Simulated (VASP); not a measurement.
# In2O3 (R-3c) in VASP: further runs

In2O3 is run at these levels: LDA+U; tasks: single point.

All numbers are computed with VASP 6.6.1; they aren't measurements. Logs are shortened: lines on timing, memory, paths and dates and some standing lists are left out, and cuts for length are marked.

## (1) The cell of the first run

Symmetry: R-3c, No. 167, trigonal system. Conventional cell: a = 5.487 Å, b = 5.487 Å, c = 14.510 Å, α = 90.00°, β = 90.00°, γ = 120.00°. In (site symmetry 3) has 6 O at 2.12 to 2.26 Å within 2.8 Å. Within 2.8 Å of O (site symmetry 2) lie 4 In at 2.12 to 2.26 Å.

## (2) Single point, LDA+U

INCAR

```
SYSTEM = In2O3
  ALGO = Normal
  EDIFF = 1E-7
  ENCUT = 520
  GGA = CA
  ISIF = 2
  ISMEAR = 0
  LASPH = .True.
  LCHARG = .False.
  LDAU = .True.
  LDAUJ = 0 0
  LDAUL = 2 -1
  LDAUPRINT = 1
  LDAUTYPE = 2
  LDAUU = 4 0
  LREAL = .False.
  LUSENCCL = .False.
  LWAVE = .False.
  NBANDS = 55
  NELM = 150
  PREC = Accurate
  SIGMA = 0.01
```

KPOINTS

```
k-points
0
Gamma
  4 4 4
  0 0 0
```

POSCAR

```
In2O3
1.0
    2.7435000000      1.5839604635      4.8366666667
   -2.7435000000      1.5839604635      4.8366666667
    0.0000000000     -3.1679209270      4.8366666667
In O
4 6
Direct
    0.3573100000      0.3573100000      0.3573100000
    0.1426900000      0.1426900000      0.1426900000
    0.6426900000      0.6426900000      0.6426900000
    0.8573100000      0.8573100000      0.8573100000
    0.5480000000      0.9520000000      0.2500000000
    0.2500000000      0.5480000000      0.9520000000
    0.9520000000      0.2500000000      0.5480000000
    0.4520000000      0.0480000000      0.7500000000
    0.7500000000      0.4520000000      0.0480000000
    0.0480000000      0.7500000000      0.4520000000
```

Potentials or basis: VASP PAW LDA potentials, release 64 (In_d, O).

Started as:

```sh
$ cat potpaw_LDA.64/In_d/POTCAR potpaw_LDA.64/O/POTCAR > POTCAR
$ mpirun -np 1 vasp_std > vasp.out
```

OUTCAR:

```text
SYSTEM = In2O3
   EDIFF = 1E-7
   ENCUT = 520
   GGA = CA
   ISIF = 2
   ISMEAR = 0
   LASPH = .True.
   LREAL = .False.
   NELM = 150
   PREC = Accurate

 ion  position               nearest neighbor table
   1  0.357  0.357  0.357-   9 2.12   8 2.12  10 2.12   7 2.26   6 2.26   5 2.26   2 3.11   3 3.24
                             3 3.24   3 3.24   2 3.61   2 3.61   2 3.61   4 3.99   4 3.99   4 3.99
   2  0.143  0.143  0.143-  10 2.12   8 2.12   9 2.12   7 2.26   6 2.26   5 2.26   1 3.11   4 3.24
                             4 3.24   4 3.24   1 3.61   1 3.61   1 3.61   3 3.99   3 3.99   3 3.99
   3  0.643  0.643  0.643-   6 2.12   5 2.12   7 2.12   9 2.26  10 2.26   8 2.26   4 3.11   1 3.24
                             1 3.24   1 3.24   4 3.61   4 3.61   4 3.61   2 3.99   2 3.99   2 3.99
   4  0.857  0.857  0.857-   7 2.12   5 2.12   6 2.12   9 2.26  10 2.26   8 2.26   3 3.11   2 3.24
                             2 3.24   2 3.24   3 3.61   3 3.61   3 3.61   1 3.99   1 3.99   1 3.99
   5  0.548  0.952  0.250-   3 2.12   4 2.12   1 2.26   2 2.26
   6  0.250  0.548  0.952-   3 2.12   4 2.12   1 2.26   2 2.26
   7  0.952  0.250  0.548-   4 2.12   3 2.12   1 2.26   2 2.26
   8  0.452  0.048  0.750-   1 2.12   2 2.12   3 2.26   4 2.26
   9  0.750  0.452  0.048-   1 2.12   2 2.12   3 2.26   4 2.26
  10  0.048  0.750  0.452-   2 2.12   1 2.12   3 2.26   4 2.26

  LATTYP: Found a trigonal (rhomboedric) cell.
 ALAT       =     5.7817875648
 COS(alpha) =     0.5496857780

  Lattice vectors:

 A1 = (   2.7435000000,   1.5839604635,   4.8366666667)
 A2 = (  -2.7435000000,   1.5839604635,   4.8366666667)
 A3 = (   0.0000000000,  -3.1679209270,   4.8366666667)

Analysis of symmetry for initial positions (statically):
=====================================================================
 Subroutine PRICEL returns:
 Original cell was already a primitive cell.

 Routine SETGRP: Setting up the symmetry group for a
 trigonal (rhombohedral) supercell.

 Subroutine GETGRP returns: Found 12 space group operations
 (whereof  6 operations were pure point group operations)
 out of a pool of 12 trial point group operations.

The static configuration has the point symmetry S_6 .
 The point group associated with its full space group is D_3d.

Analysis of symmetry for dynamics (positions and initial velocities):
=====================================================================
 Subroutine PRICEL returns:
 Original cell was already a primitive cell.

 Routine SETGRP: Setting up the symmetry group for a
 trigonal (rhombohedral) supercell.

 Subroutine GETGRP returns: Found 12 space group operations
 (whereof  6 operations were pure point group operations)
 out of a pool of 12 trial point group operations.

The dynamic configuration has the point symmetry S_6 .
 The point group associated with its full space group is D_3d.

 Subroutine INISYM returns: Found 12 space group operations
 (whereof  6 operations are pure point group operations),
 and found     1 'primitive' translations

----------------------------------------------------------------------------------------

                                     Primitive cell

  volume of cell :     126.1092

  direct lattice vectors                    reciprocal lattice vectors
     2.743500000  1.583960463  4.836666667     0.182248952  0.105221482  0.068917988
    -2.743500000  1.583960463  4.836666667    -0.182248952  0.105221482  0.068917988
     0.000000000 -3.167920927  4.836666667     0.000000000 -0.210442963  0.068917988

  length of vectors
     5.781787565  5.781787565  5.781787565     0.221440578  0.221440578  0.221440578

  position of ions in fractional coordinates (direct lattice)
     0.357310000  0.357310000  0.357310000
     0.142690000  0.142690000  0.142690000
     0.642690000  0.642690000  0.642690000
     0.857310000  0.857310000  0.857310000
[... 69 lines left out ...]
 SYSTEM =  In2O3
   PREC   = accura    normal or accurate (medium, high low for compatibility)
   ISTART =      0    job   : 0-new  1-cont  2-samecut
   ICHARG =      2    charge: 1-file 2-atom 10-const
   ISPIN  =      1    spin polarized calculation?
   LNONCOLLINEAR =      F non collinear calculations
   LSORBIT =      F    spin-orbit coupling
   LASPH  =      T    aspherical Exc in radial PAW
   ENCUT  =  520.0 eV  38.22 Ry    6.18 a.u.  10.75 10.75 10.75*2*pi/ulx,y,z
   NELM   =    150;   NELMIN=  2; NELMDL= -5     # of ELM steps
   EDIFF  = 0.1E-06   stopping-criterion for ELM
   LREAL  =      F    real-space projection
   EDIFFG = 0.1E-05   stopping-criterion for IOM
   NSW    =      0    number of steps for IOM
   IBRION =     -1    ionic relax: 0-MD 1-quasi-New 2-CG
   NFREE  =      0    steps in history (QN), initial steepest desc. (CG)
   ISIF   =      2    stress and relaxation
   ISYM   =      2    0-nonsym 1-usesym 2-fastsym
   POTIM  = 0.5000    time-step for ionic-motion
   TEBEG  =    0.0;   TEEND  =   0.0 temperature during run
   PSTRESS=    0.0 pullay stress
   NELECT =      88.0000    total number of electrons
   NUPDOWN=      -1.0000    fix difference up-down
   EMIN   =  10.00;   EMAX   =-10.00  energy-range for DOS
   EFERMI =   0.00;   METHOD = LEGACY
   ISMEAR =     0;   SIGMA  =   0.01  broadening in eV -4-tet -1-fermi 0-gaus
   EFERMI_NEDOS =   21; number of points for ismear=-14 and -15
   IALGO  =     38    algorithm
   IMIX   =      4    mixing-type and parameters
     AMIX     =   0.40;   BMIX     =  1.00
     AMIX_MAG =   1.60;   BMIX_MAG =  1.00
  volume/ion in A,a.u.               =      12.61        85.10
  Fermi-wavevector in a.u.,A,eV,Ry     =   1.452068  2.744010 28.687886  2.108500
  Thomas-Fermi vector in A             =   2.569492
   LORBIT       =      0    0 simple, 1 ext, 2 COOP (PROOUT), +10 PAW based schemes
 LDA+U is selected, type is set to LDAUTYPE =  2
   angular momentum for each species LDAUL =     2   -1
   U (eV)           for each species LDAUU =   4.0  0.0
   J (eV)           for each species LDAUJ =   0.0  0.0
   GGA     = CA    functional components
   LHFCALC =     F    Hartree Fock is set to
   AEXX    =    0.0000 exact exchange contribution
   IVDW    =     0    specifies the selected vdW correction
   LEPSILON=     F    determine dielectric tensor
   LRPA    =     F    only Hartree local field effects (RPA)
 non-spin polarized calculation
 Gauss-broadening in eV      SIGMA  =   0.01
  energy-cutoff  :      520.00
  volume of cell :      126.11
 maximum number of plane-waves:      3426
 NGX is ok and might be reduce to    48
   NGX = 21   NGY = 21   NGZ = 21

atom =   1  type =  1  l = 2

 onsite density matrix

spin component  1
[... 116 lines left out ...]
  o =  1.0019  v =  0.7548  0.6401  0.0000 -0.0000  0.1435  0.0000  0.0000  0.0000  0.0000  0.0000      0.0000  0.0000  0.0000  0.0000  0.0000  0.0000  0.0000  0.0000  0.0000  0.0000
  o =  1.0019  v =  0.0000  0.0000  0.0000  0.0000  0.0000  0.7548  0.6401  0.0000  0.0000  0.1434      0.0000  0.0000  0.0000  0.0000  0.0000  0.0000  0.0000  0.0000  0.0000  0.0000
  o =  1.0019  v = -0.1435 -0.0000  0.0000 -0.6401  0.7548  0.0000  0.0000  0.0000  0.0000  0.0000      0.0000  0.0000  0.0000  0.0000  0.0000  0.0000  0.0000  0.0000  0.0000  0.0000
  o =  1.0019  v =  0.0000  0.0000  0.0000  0.0000  0.0000 -0.1434  0.0000  0.0000 -0.6401  0.7548      0.0000  0.0000  0.0000  0.0000  0.0000  0.0000  0.0000  0.0000  0.0000  0.0000
  o =  1.0036  v = -0.0000  0.0000 -1.0000 -0.0000  0.0000  0.0000  0.0000  0.0000  0.0000  0.0000      0.0000  0.0000  0.0000  0.0000  0.0000  0.0000  0.0000  0.0000  0.0000  0.0000
  o =  1.0036  v =  0.0000  0.0000  0.0000  0.0000  0.0000 -0.0000  0.0000 -1.0000 -0.0000  0.0000      0.0000  0.0000  0.0000  0.0000  0.0000  0.0000  0.0000  0.0000  0.0000  0.0000
  o =  1.0453  v =  0.0000  0.0000  0.0000  0.0000  0.0000 -0.6288  0.7683  0.0000  0.0000 -0.1195      0.0000  0.0000  0.0000  0.0000  0.0000  0.0000  0.0000  0.0000  0.0000  0.0000
  o =  1.0453  v = -0.6288  0.7683  0.0000 -0.0000 -0.1195  0.0000  0.0000  0.0000  0.0000  0.0000      0.0000  0.0000  0.0000  0.0000  0.0000  0.0000  0.0000  0.0000  0.0000  0.0000
  o =  1.0453  v =  0.1195 -0.0000  0.0000 -0.7683 -0.6288  0.0000  0.0000  0.0000  0.0000  0.0000      0.0000  0.0000  0.0000  0.0000  0.0000  0.0000  0.0000  0.0000  0.0000  0.0000
  o =  1.0453  v =  0.0000  0.0000  0.0000  0.0000  0.0000  0.1195  0.0000  0.0000 -0.7683 -0.6288      0.0000  0.0000  0.0000  0.0000  0.0000  0.0000  0.0000  0.0000  0.0000  0.0000

 number of electron      88.0000008 magnetization

 Free energy of the ion-electron system (eV)
  ---------------------------------------------------
  ext. energy  EPLUGINS =         0.00000000
  ---------------------------------------------------
  free energy    TOTEN  =       -64.82339962 eV

  energy without entropy =      -64.82339962  energy(sigma->0) =      -64.82339962

 E-fermi :   5.2148     XC(G=0): -11.7511

 val. band max:        5.1060234981   @ k =   0.2500   0.0000   0.0000
 cond. band min:       6.5028007154   @ k =   0.0000   0.0000   0.0000
 fundamental gap:      1.3967772173
 Fermi energy:         5.2147509288

 k-point     1 :       0.0000    0.0000    0.0000
  band No.  band energies     occupation
      1     -12.1611      2.00000
      2     -11.7878      2.00000
      3     -11.7878      2.00000
      4     -11.3133      2.00000
      5     -11.3133      2.00000
      6     -11.0548      2.00000
[... 743 lines left out ...]
     54      14.7812      0.00000
     55      16.8027      0.00000

------------------------ aborting loop because EDIFF is reached ----------------------------------------

  FORCE on cell =-STRESS in cart. coord.  units (eV):
  Direction    XX          YY          ZZ          XY          YZ          ZX
  --------------------------------------------------------------------------------------
  -------------------------------------------------------------------------------------
  Total       -8.3206089     -8.3206089     -7.6317267      0.0000000      0.0000000     -0.0000000
  in kB     -105.7107074   -105.7107074    -96.9586767      0.0000000      0.0000000     -0.0000000
  external PRESSURE =    -102.7933639 kB  Pullay stress =       0.0000000 kB

 VOLUME and BASIS-vectors are now :
 -----------------------------------------------------------------------------
  energy-cutoff  :      520.00
  volume of cell :      126.11
      direct lattice vectors                 reciprocal lattice vectors
     2.743500000  1.583960463  4.836666667     0.182248952  0.105221482  0.068917988
    -2.743500000  1.583960463  4.836666667    -0.182248952  0.105221482  0.068917988
     0.000000000 -3.167920927  4.836666667     0.000000000 -0.210442963  0.068917988

 POSITION                                       TOTAL-FORCE (eV/Angst)
 -----------------------------------------------------------------------------------
      0.00000      0.00000      5.18457         0.000000      0.000000     -0.264627
      0.00000      0.00000      2.07043         0.000000      0.000000      0.264627
      0.00000      0.00000      9.32543         0.000000      0.000000      0.264627
      0.00000      0.00000     12.43957         0.000000      0.000000     -0.264627
     -1.10837      1.58396      8.46417        -0.112941      0.000000     -0.000000
     -0.81756     -1.75186      8.46417         0.056470     -0.097810     -0.000000
      1.92594      0.16790      8.46417         0.056470      0.097810     -0.000000
      1.10837     -1.58396      6.04583         0.112941      0.000000     -0.000000
      0.81756      1.75186      6.04583        -0.056470      0.097810      0.000000
     -1.92594     -0.16790      6.04583        -0.056470     -0.097810     -0.000000
 -----------------------------------------------------------------------------------
    total drift:                                0.000000     -0.000000      0.000000

  FREE ENERGIE OF THE ION-ELECTRON SYSTEM (eV)
  ---------------------------------------------------
  free  energy   TOTEN  =       -64.8233996206 eV

  energy  without entropy=      -64.8233996206  energy(sigma->0) =      -64.82339962
```

It took 78 s on 1 × NVIDIA H100 80GB with 1 thread of AMD EPYC 7R13 (Zen 3), shared host; peak memory 1.3 GiB.

Results:

* Free energy: -64.8234 eV
* Pressure: -10.3 GPa
* Largest force: 0.265 eV/Å
* Band gap on the k mesh: 1.40 eV, indirect (least direct gap 1.54 eV)

Forces on the atoms (eV/Å):
```
In   0.000  0.000 -0.265
In   0.000  0.000  0.265
In   0.000  0.000  0.265
In   0.000  0.000 -0.265
O   -0.113  0.000  0.000
O    0.056 -0.098  0.000
O    0.056  0.098  0.000
O    0.113  0.000  0.000
O   -0.056  0.098  0.000
O   -0.056 -0.098  0.000
```

Stress tensor (GPa, compression positive):
```
-10.57   0.00   0.00
  0.00 -10.57   0.00
  0.00   0.00  -9.70
```

Levels at points of the mesh, in eV from the valence-band top:
```tsv
k point	band 41	band 42	band 43	band 44	band 45	band 46	band 47	band 48
(0.00, 0.00, 0.00)	-0.26	-0.26	-0.14	-0.14	1.40	5.60	6.30	7.29
(0.50, 0.00, 0.00)	-0.75	-0.75	-0.07	-0.07	5.04	5.04	5.91	5.91
(0.50, 0.50, 0.00)	-0.58	-0.42	-0.13	-0.05	5.24	5.57	6.51	6.56
(0.50, 0.50, 0.50)	-0.21	-0.21	-0.21	-0.21	4.49	4.49	7.23	7.23
```

Eigenvalues of the final occupation matrices:
```tsv
site	spin	trace	eigenvalues
site 1 d	1	5.10	1.00 1.00 1.00 1.05 1.05
site 1 d	2	5.10	1.00 1.00 1.00 1.05 1.05
site 2 d	1	5.10	1.00 1.00 1.00 1.05 1.05
site 2 d	2	5.10	1.00 1.00 1.00 1.05 1.05
site 3 d	1	5.10	1.00 1.00 1.00 1.05 1.05
site 3 d	2	5.10	1.00 1.00 1.00 1.05 1.05
site 4 d	1	5.10	1.00 1.00 1.00 1.05 1.05
site 4 d	2	5.10	1.00 1.00 1.00 1.05 1.05
```

Caveat: spin-orbit coupling is left out, which moves the levels of the heavy elements. A k mesh can miss the band edges.

## (3) Single point, LDA+U

INCAR

```
SYSTEM = In2O3
  PREC = Accurate
  ENCUT = 520
  EDIFF = 1E-7
  ISMEAR = 0
  SIGMA = 0.01
  LREAL = .False.
  LASPH = .True.
  NELM = 150
  ALGO = Normal
  ISIF = 2
  LWAVE = .False.
  LCHARG = .False.
  LDAU = .True.
  LDAUTYPE = 2
  LDAUL = 2 -1
  LDAUU = 10 0
  LDAUJ = 0 0
  LDAUPRINT = 1
  GGA = CA
  NBANDS = 55
  LUSENCCL = .False.
```

KPOINTS

```
Automatic mesh
0
Gamma
  4 4 4
  0 0 0
```

POSCAR is that of step 2.

Potentials or basis: VASP PAW LDA potentials, release 64 (In_d, O).

Started as:

```sh
$ cat potpaw_LDA.64/In_d/POTCAR potpaw_LDA.64/O/POTCAR > POTCAR
$ mpirun -np 1 vasp_std > vasp.out
```

OUTCAR:

```text
SYSTEM = In2O3
   PREC = Accurate
   ENCUT = 520
   EDIFF = 1E-7
   ISMEAR = 0
   LREAL = .False.
   LASPH = .True.
   NELM = 150
   ISIF = 2
   GGA = CA

 ion  position               nearest neighbor table
   1  0.357  0.357  0.357-   9 2.12   8 2.12  10 2.12   7 2.26   6 2.26   5 2.26   2 3.11   3 3.24
                             3 3.24   3 3.24   2 3.61   2 3.61   2 3.61   4 3.99   4 3.99   4 3.99
   2  0.143  0.143  0.143-  10 2.12   8 2.12   9 2.12   7 2.26   6 2.26   5 2.26   1 3.11   4 3.24
                             4 3.24   4 3.24   1 3.61   1 3.61   1 3.61   3 3.99   3 3.99   3 3.99
[... 1107 lines left out ...]
  external PRESSURE =    -276.3745788 kB  Pullay stress =       0.0000000 kB

 VOLUME and BASIS-vectors are now :
 -----------------------------------------------------------------------------
  energy-cutoff  :      520.00
  volume of cell :      126.11
      direct lattice vectors                 reciprocal lattice vectors
     2.743500000  1.583960463  4.836666667     0.182248952  0.105221482  0.068917988
    -2.743500000  1.583960463  4.836666667    -0.182248952  0.105221482  0.068917988
     0.000000000 -3.167920927  4.836666667     0.000000000 -0.210442963  0.068917988

 POSITION                                       TOTAL-FORCE (eV/Angst)
 -----------------------------------------------------------------------------------
      0.00000      0.00000      5.18457        -0.000000      0.000000     -0.589188
      0.00000      0.00000      2.07043        -0.000000      0.000000      0.589188
      0.00000      0.00000      9.32543        -0.000000      0.000000      0.589188
      0.00000      0.00000     12.43957        -0.000000      0.000000     -0.589188
     -1.10837      1.58396      8.46417         0.046521      0.000000     -0.000000
     -0.81756     -1.75186      8.46417        -0.023261      0.040288     -0.000000
      1.92594      0.16790      8.46417        -0.023261     -0.040288     -0.000000
      1.10837     -1.58396      6.04583        -0.046521      0.000000     -0.000000
      0.81756      1.75186      6.04583         0.023261     -0.040288     -0.000000
     -1.92594     -0.16790      6.04583         0.023261      0.040288     -0.000000
 -----------------------------------------------------------------------------------
    total drift:                                0.000000     -0.000000      0.000000

  FREE ENERGIE OF THE ION-ELECTRON SYSTEM (eV)
  ---------------------------------------------------
  free  energy   TOTEN  =       -68.6753341897 eV

  energy  without entropy=      -68.6753341897  energy(sigma->0) =      -68.67533419
```

OSZICAR:

```text
N       E                     dE             d eps       ncg     rms          rms(c)
DAV:   1     0.123504184377E+04    0.12350E+04   -0.42150E+04  1540   0.242E+03
DAV:   2     0.206599179710E+03   -0.10284E+04   -0.97981E+03  1446   0.687E+02
DAV:   3    -0.542246028424E+02   -0.26082E+03   -0.25587E+03  1568   0.272E+02
DAV:   4    -0.756147981657E+02   -0.21390E+02   -0.21219E+02  1726   0.897E+01
DAV:   5    -0.761688820328E+02   -0.55408E+00   -0.55308E+00  1631   0.154E+01    0.223E+01
DAV:   6    -0.683893674773E+02    0.77795E+01   -0.33241E+01  2182   0.621E+01    0.165E+01
DAV:   7    -0.686622182011E+02   -0.27285E+00   -0.38538E+00  1586   0.112E+01    0.431E+00
DAV:   8    -0.686583473931E+02    0.38708E-02   -0.33496E-01  1804   0.346E+00    0.221E+00
DAV:   9    -0.686749719843E+02   -0.16625E-01   -0.98609E-02  2040   0.568E+00    0.544E-01
DAV:  10    -0.686748944056E+02    0.77579E-04   -0.32047E-02  1997   0.154E+00    0.122E-01
DAV:  11    -0.686752316389E+02   -0.33723E-03   -0.24597E-03  1766   0.281E-01    0.107E-01
DAV:  12    -0.686753307280E+02   -0.99089E-04   -0.20210E-04  2004   0.211E-01    0.103E-02
DAV:  13    -0.686753347687E+02   -0.40407E-05   -0.41825E-05  2005   0.565E-02    0.142E-02
DAV:  14    -0.686753342190E+02    0.54972E-06   -0.78085E-06  2220   0.230E-02    0.573E-03
DAV:  15    -0.686753341910E+02    0.27953E-07   -0.11064E-06  1933   0.131E-02    0.135E-03
DAV:  16    -0.686753341897E+02    0.12938E-08   -0.13080E-07   988   0.581E-03
   1 F= -.68675334E+02 E0= -.68675334E+02  d E =-.913624E-14
```

Wall time 88 s (1 × NVIDIA H100 80GB with 1 thread of AMD EPYC 7R13 (Zen 3), shared host); peak memory 1.3 GiB.

What came out:

- Free energy: -68.6753 eV
- Pressure: -27.6 GPa
- Largest force: 0.589 eV/Å
- Band gap on the k mesh: 1.78 eV, indirect (least direct gap 1.94 eV)

Forces in eV/Å, atoms in the order of the input:
```
In   0.000  0.000 -0.589
In   0.000  0.000  0.589
In   0.000  0.000  0.589
In   0.000  0.000 -0.589
O    0.047  0.000  0.000
O   -0.023  0.040  0.000
O   -0.023 -0.040  0.000
O   -0.047  0.000  0.000
O    0.023 -0.040  0.000
O    0.023  0.040  0.000
```

Eigenvalues of the final occupation matrices:
```csv
site,spin,trace,eigenvalues
site 1 d,1,5.22,1.02 1.02 1.02 1.09 1.09
site 1 d,2,5.22,1.02 1.02 1.02 1.09 1.09
site 2 d,1,5.22,1.02 1.02 1.02 1.09 1.09
site 2 d,2,5.22,1.02 1.02 1.02 1.09 1.09
site 3 d,1,5.22,1.02 1.02 1.02 1.09 1.09
site 3 d,2,5.22,1.02 1.02 1.02 1.09 1.09
site 4 d,1,5.22,1.02 1.02 1.02 1.09 1.09
site 4 d,2,5.22,1.02 1.02 1.02 1.09 1.09
```

Caveat: spin-orbit coupling is left out, which moves the levels of the heavy elements. A k mesh can miss the band edges.
